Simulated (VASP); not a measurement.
# CdBr2 (R-3m) in VASP: further runs

Runs on CdBr2. Level: PBEsol. Tasks: single point.

All numbers are computed with VASP 6.6.1; they aren't measurements. Logs are shortened: lines on timing, memory, paths and dates and some standing lists are left out, and cuts for length are marked.

### 1 The cell of the first run

Symmetry: R-3m, No. 166, trigonal system. Conventional cell: a = 3.891 Å, b = 3.891 Å, c = 18.950 Å, α = 90.00°, β = 90.00°, γ = 120.00°. Within 3.6 Å of Cd (site symmetry -3m) lie 6 Br at 2.75 Å. Within 3.6 Å of Br (site symmetry 3m) lie 3 Cd at 2.75 Å.

### 2 Single point, PBEsol (strain -0.015 along x and y, +0.015 along z)

The input, INCAR:

```
  PREC = Accurate
  ENCUT = 520
  EDIFF = 1E-6
  ISMEAR = 0
  SIGMA = 0.05
  LREAL = F
  LASPH = T
  NELM = 100
  ALGO = Normal
  ISIF = 2
  LWAVE = F
  LCHARG = F
  GGA = PS
  NBANDS = 20
```

The input, KPOINTS:

```
regular mesh
0
Gamma
  6 6 6
```

The input, POSCAR:

```
CdBr2
1.0
    1.9453749264      1.1231627374      6.3166799500
   -1.9453749264      1.1231627374      6.3166799500
    0.0000000000     -2.2463254749      6.3166799500
Cd Br
1 2
Direct
    0.0000000000      0.0000000000      0.0000000000
    0.2500000000      0.2500000000      0.2500000000
    0.7500000000      0.7500000000      0.7500000000
```

Potentials or basis: VASP PAW PBE potentials, release 64 (Cd, Br).

Started as:

```
$ cat potpaw_PBE.64/Cd/POTCAR potpaw_PBE.64/Br/POTCAR > POTCAR
$ mpirun -np 1 vasp_std > vasp.out
```

OUTCAR:

```text
PREC = Accurate
   ENCUT = 520
   EDIFF = 1E-6
   ISMEAR = 0
   LREAL = F
   LASPH = T
   NELM = 100
   ISIF = 2
   GGA = PS

 ion  position               nearest neighbor table
   1  0.000  0.000  0.000-   3 2.75   3 2.75   2 2.75   2 2.75   3 2.75   2 2.75
   2  0.250  0.250  0.250-   1 2.75   1 2.75   1 2.75
   3  0.750  0.750  0.750-   1 2.75   1 2.75   1 2.75

  LATTYP: Found a trigonal (rhomboedric) cell.
 ALAT       =     6.7042094038
 COS(alpha) =     0.8316002347

  Lattice vectors:

 A1 = (   1.9453749264,   1.1231627374,   6.3166799500)
 A2 = (  -1.9453749264,   1.1231627374,   6.3166799500)
 A3 = (   0.0000000000,  -2.2463254749,   6.3166799500)

Analysis of symmetry for initial positions (statically):
=====================================================================
 Subroutine PRICEL returns:
 Original cell was already a primitive cell.

 Routine SETGRP: Setting up the symmetry group for a
 trigonal (rhombohedral) supercell.

 Subroutine GETGRP returns: Found 12 space group operations
 (whereof 12 operations were pure point group operations)
 out of a pool of 12 trial point group operations.

The static configuration has the point symmetry D_3d.

Analysis of symmetry for dynamics (positions and initial velocities):
=====================================================================
 Subroutine PRICEL returns:
 Original cell was already a primitive cell.

 Routine SETGRP: Setting up the symmetry group for a
 trigonal (rhombohedral) supercell.

 Subroutine GETGRP returns: Found 12 space group operations
 (whereof 12 operations were pure point group operations)
 out of a pool of 12 trial point group operations.

The dynamic configuration has the point symmetry D_3d.

 Subroutine INISYM returns: Found 12 space group operations
 (whereof 12 operations are pure point group operations),
 and found     1 'primitive' translations

----------------------------------------------------------------------------------------

                                     Primitive cell

  volume of cell :      82.8106

  direct lattice vectors                    reciprocal lattice vectors
     1.945374926  1.123162737  6.316679950     0.257019865  0.148390488  0.052770338
    -1.945374926  1.123162737  6.316679950    -0.257019865  0.148390488  0.052770338
     0.000000000 -2.246325475  6.316679950     0.000000000 -0.296780976  0.052770338

  length of vectors
     6.704209404  6.704209404  6.704209404     0.301435990  0.301435990  0.301435990

  position of ions in fractional coordinates (direct lattice)
     0.000000000  0.000000000  0.000000000
     0.250000000  0.250000000  0.250000000
     0.750000000  0.750000000  0.750000000

  ion indices of the primitive-cell ions
   primitive index   ion index
                 1           1
                 2           2
                 3           3

----------------------------------------------------------------------------------------

 KPOINTS: regular mesh

Automatic generation of k-mesh.
 Grid dimensions read from file:
 generate k-points for:    6    6    6

 Generating k-lattice:

  Cartesian coordinates                     Fractional coordinates (reciprocal lattice)
     0.042836644  0.024731748  0.008795056     0.166666667  0.000000000  0.000000000
    -0.042836644  0.024731748  0.008795056     0.000000000  0.166666667  0.000000000
     0.000000000 -0.049463496  0.008795056     0.000000000  0.000000000  0.166666667

  Length of vectors
     0.050239332  0.050239332  0.050239332

  Shift w.r.t. Gamma in fractional coordinates (k-lattice)
     0.000000000  0.000000000  0.000000000

 Subroutine IBZKPT returns following result:
 ===========================================

 Found     32 irreducible k-points:

 Following reciprocal coordinates:
            Coordinates               Weight
  0.000000  0.000000  0.000000      1.000000
  0.166667  0.000000  0.000000      6.000000
  0.333333 -0.000000 -0.000000      6.000000
  0.500000  0.000000  0.000000      3.000000
  0.166667  0.166667  0.000000      6.000000
  0.333333  0.166667  0.000000     12.000000
[... 16 lines left out ...]
  0.500000  0.500000  0.166667      6.000000
 -0.333333  0.500000  0.166667     12.000000
 [... further k-points ...]
   k-points           NKPTS =     32   k-points in BZ     NKDIM =     32   number of bands    NBANDS=     20
   number of dos      NEDOS =    301   number of ions     NIONS =      3
   total plane-waves  NPLWV = 125000
   dimension x,y,z NGX =    50 NGY =   50 NGZ =   50
   dimension x,y,z NGXF=   100 NGYF=  100 NGZF=  100
   ions per type =               1   2
   NGX,Y,Z   is equivalent  to a cutoff of  12.40, 12.40, 12.40 a.u.
   NGXF,Y,Z  is equivalent  to a cutoff of  24.80, 24.80, 24.80 a.u.
 SYSTEM =  unknown system
   PREC   = accura    normal or accurate (medium, high low for compatibility)
   ISTART =      0    job   : 0-new  1-cont  2-samecut
   ICHARG =      2    charge: 1-file 2-atom 10-const
   ISPIN  =      1    spin polarized calculation?
   LNONCOLLINEAR =      F non collinear calculations
   LSORBIT =      F    spin-orbit coupling
   LASPH  =      T    aspherical Exc in radial PAW
   ENCUT  =  520.0 eV  38.22 Ry    6.18 a.u.  12.47 12.47 12.47*2*pi/ulx,y,z
   NELM   =    100;   NELMIN=  2; NELMDL= -5     # of ELM steps
   EDIFF  = 0.1E-05   stopping-criterion for ELM
   LREAL  =      F    real-space projection
   EDIFFG = 0.1E-04   stopping-criterion for IOM
   NSW    =      0    number of steps for IOM
   IBRION =     -1    ionic relax: 0-MD 1-quasi-New 2-CG
   NFREE  =      0    steps in history (QN), initial steepest desc. (CG)
   ISIF   =      2    stress and relaxation
   ISYM   =      2    0-nonsym 1-usesym 2-fastsym
   POTIM  = 0.5000    time-step for ionic-motion
   TEBEG  =    0.0;   TEEND  =   0.0 temperature during run
   PSTRESS=    0.0 pullay stress
   NELECT =      26.0000    total number of electrons
   NUPDOWN=      -1.0000    fix difference up-down
   EMIN   =  10.00;   EMAX   =-10.00  energy-range for DOS
   EFERMI =   0.00;   METHOD = LEGACY
   ISMEAR =     0;   SIGMA  =   0.05  broadening in eV -4-tet -1-fermi 0-gaus
   EFERMI_NEDOS =   21; number of points for ismear=-14 and -15
   IALGO  =     38    algorithm
   IMIX   =      4    mixing-type and parameters
     AMIX     =   0.40;   BMIX     =  1.00
     AMIX_MAG =   1.60;   BMIX_MAG =  1.00
  volume/ion in A,a.u.               =      27.60       186.28
  Fermi-wavevector in a.u.,A,eV,Ry     =   1.112681  2.102662 16.844808  1.238058
  Thomas-Fermi vector in A             =   2.249258
   LORBIT       =      0    0 simple, 1 ext, 2 COOP (PROOUT), +10 PAW based schemes
   GGA     = PS    functional components
   LHFCALC =     F    Hartree Fock is set to
   AEXX    =    0.0000 exact exchange contribution
   IVDW    =     0    specifies the selected vdW correction
   LEPSILON=     F    determine dielectric tensor
   LRPA    =     F    only Hartree local field effects (RPA)
 non-spin polarized calculation
 Gauss-broadening in eV      SIGMA  =   0.05
  energy-cutoff  :      520.00
  volume of cell :       82.81
 maximum number of plane-waves:      2244
 NGX is ok and might be reduce to    50
   NGX = 25   NGY = 25   NGZ = 25

 number of electron      25.9999997 magnetization

 Free energy of the ion-electron system (eV)
  ---------------------------------------------------
  ext. energy  EPLUGINS =         0.00000000
  ---------------------------------------------------
  free energy    TOTEN  =        -7.42396790 eV

  energy without entropy =       -7.42396790  energy(sigma->0) =       -7.42396790

 E-fermi :   0.3312     XC(G=0):  -9.1252

 val. band max:        0.1180426626   @ k =   0.5000   0.5000   0.5000
 cond. band min:       2.9276635612   @ k =   0.0000   0.0000   0.0000
 fundamental gap:      2.8096208986
 Fermi energy:         0.3312038041

 k-point     1 :       0.0000    0.0000    0.0000
  band No.  band energies     occupation
      1     -13.9726      2.00000
      2     -13.3165      2.00000
      3      -6.9598      2.00000
      4      -6.9598      2.00000
      5      -6.8386      2.00000
      6      -6.6166      2.00000
[... 12 lines left out ...]
     19      10.9075      0.00000
     20      10.9083      0.00000

 k-point     2 :       0.1667    0.0000    0.0000
  band No.  band energies     occupation
      1     -13.8415      2.00000
      2     -13.3004      2.00000
      3      -6.9197      2.00000
      4      -6.9066      2.00000
      5      -6.7656      2.00000
      6      -6.6386      2.00000
[... 12 lines left out ...]
     19      10.4755      0.00000
     20      11.2947      0.00000

 k-point     3 :       0.3333   -0.0000   -0.0000
  band No.  band energies     occupation
      1     -13.5510      2.00000
      2     -13.2734      2.00000
      3      -6.8833      2.00000
      4      -6.8431      2.00000
      5      -6.6817      2.00000
      6      -6.5824      2.00000
[... 12 lines left out ...]
     19       9.4847      0.00000
     20      10.7024      0.00000

 k-point     4 :       0.5000    0.0000    0.0000
  band No.  band energies     occupation
      1     -13.3723      2.00000
      2     -13.2796      2.00000
      3      -6.8864      2.00000
      4      -6.8520      2.00000
      5      -6.6891      2.00000
      6      -6.4983      2.00000
[... 12 lines left out ...]
     19      10.0105      0.00000
     20      10.8407      0.00000

 k-point     5 :       0.1667    0.1667    0.0000
  band No.  band energies     occupation
      1     -13.8317      2.00000
      2     -13.3124      2.00000
      3      -6.9194      2.00000
      4      -6.9006      2.00000
      5      -6.7685      2.00000
      6      -6.6382      2.00000
[... 12 lines left out ...]
     19      10.3926      0.00000
     20      11.1911      0.00000

 k-point     6 :       0.3333    0.1667    0.0000
  band No.  band energies     occupation
      1     -13.6144      2.00000
      2     -13.2945      2.00000
      3      -6.8880      2.00000
      4      -6.8105      2.00000
      5      -6.6893      2.00000
      6      -6.6492      2.00000
[... 12 lines left out ...]
     19       9.8696      0.00000
     20      10.5328      0.00000

 k-point     7 :       0.5000    0.1667   -0.0000
  band No.  band energies     occupation
      1     -13.3772      2.00000
      2     -13.2762      2.00000
      3      -6.8525      2.00000
      4      -6.7826      2.00000
      5      -6.6738      2.00000
      6      -6.5709      2.00000
[... 12 lines left out ...]
     19      10.0180      0.00000
     20      10.7842      0.00000
[... 277 lines left out ...]
 k-point    20 :       0.5000    0.3333    0.1667
  band No.  band energies     occupation
      1     -13.5604      2.00000
      2     -13.3529      2.00000
      3      -6.8830      2.00000
      4      -6.8267      2.00000
      5      -6.6836      2.00000
      6      -6.6563      2.00000
[... 12 lines left out ...]
     19       9.4890      0.00000
     20      10.8915      0.00000

 k-point    21 :      -0.3333    0.3333    0.1667
  band No.  band energies     occupation
      1     -13.3516      2.00000
      2     -13.3012      2.00000
      3      -6.8472      2.00000
      4      -6.7850      2.00000
      5      -6.6694      2.00000
      6      -6.5756      2.00000
[... 12 lines left out ...]
     19      10.2148      0.00000
     20      11.0946      0.00000

 k-point    22 :      -0.1667    0.3333    0.1667
  band No.  band energies     occupation
      1     -13.3840      2.00000
      2     -13.2694      2.00000
      3      -6.8564      2.00000
      4      -6.7802      2.00000
      5      -6.6479      2.00000
      6      -6.5707      2.00000
[... 12 lines left out ...]
     19      10.0484      0.00000
     20      11.0291      0.00000

 k-point    23 :       0.5000    0.5000    0.1667
  band No.  band energies     occupation
      1     -13.4695      2.00000
      2     -13.3586      2.00000
      3      -6.8796      2.00000
      4      -6.8402      2.00000
      5      -6.6666      2.00000
      6      -6.6028      2.00000
[... 12 lines left out ...]
     19       9.9174      0.00000
     20      11.1351      0.00000

 k-point    24 :      -0.3333    0.5000    0.1667
  band No.  band energies     occupation
      1     -13.3332      2.00000
      2     -13.3193      2.00000
      3      -6.8470      2.00000
      4      -6.7849      2.00000
      5      -6.6526      2.00000
      6      -6.5796      2.00000
[... 12 lines left out ...]
     19      10.3719      0.00000
     20      11.5061      0.00000

 [... further k-points ...]
[... 5 lines left out ...]
  --------------------------------------------------------------------------------------
  -------------------------------------------------------------------------------------
  Total        1.0542549      1.0542549      0.6149460      0.0000000     -0.0000000      0.0000000
  in kB       20.3971778     20.3971778     11.8976572      0.0000000     -0.0000000      0.0000000
  external PRESSURE =      17.5640042 kB  Pullay stress =       0.0000000 kB

 VOLUME and BASIS-vectors are now :
 -----------------------------------------------------------------------------
  energy-cutoff  :      520.00
  volume of cell :       82.81
      direct lattice vectors                 reciprocal lattice vectors
     1.945374926  1.123162737  6.316679950     0.257019865  0.148390488  0.052770338
    -1.945374926  1.123162737  6.316679950    -0.257019865  0.148390488  0.052770338
     0.000000000 -2.246325475  6.316679950     0.000000000 -0.296780976  0.052770338

 POSITION                                       TOTAL-FORCE (eV/Angst)
 -----------------------------------------------------------------------------------
      0.00000      0.00000      0.00000         0.000000      0.000000      0.000000
      0.00000     -0.00000      4.73751        -0.000000      0.000000     -0.082785
      0.00000     -0.00000     14.21253        -0.000000     -0.000000      0.082785
 -----------------------------------------------------------------------------------
    total drift:                               -0.000000     -0.000000     -0.000000

  FREE ENERGIE OF THE ION-ELECTRON SYSTEM (eV)
  ---------------------------------------------------
  free  energy   TOTEN  =        -7.4239678995 eV

  energy  without entropy=       -7.4239678995  energy(sigma->0) =       -7.42396790
```

Run time: 70 s. Hardware: 1 thread of Intel Xeon Platinum 8559C (Emerald Rapids), shared host; peak memory 0.35 GiB.

What came out:

| Item | Value |
| --- | --- |
| Free energy | -7.4240 eV |
| Pressure | 1.8 GPa |
| Largest force | 0.083 eV/Å |
| Band gap on the k mesh | 2.81 eV (least direct gap 2.94 eV) |

Forces in eV/Å, atoms in the order of the input:
```
Cd   0.000  0.000  0.000
Br   0.000  0.000 -0.083
Br   0.000  0.000  0.083
```

Stress tensor (GPa, compression positive):
```
2.04 0.00 0.00
0.00 2.04 0.00
0.00 0.00 1.19
```

Caveat: the cell differs from its parent crystal (strain -0.015 along x and y, +0.015 along z); the PAW data sets were made with another functional, which shifts forces and pressure a little.

(Part 1 of 2 ends here.)
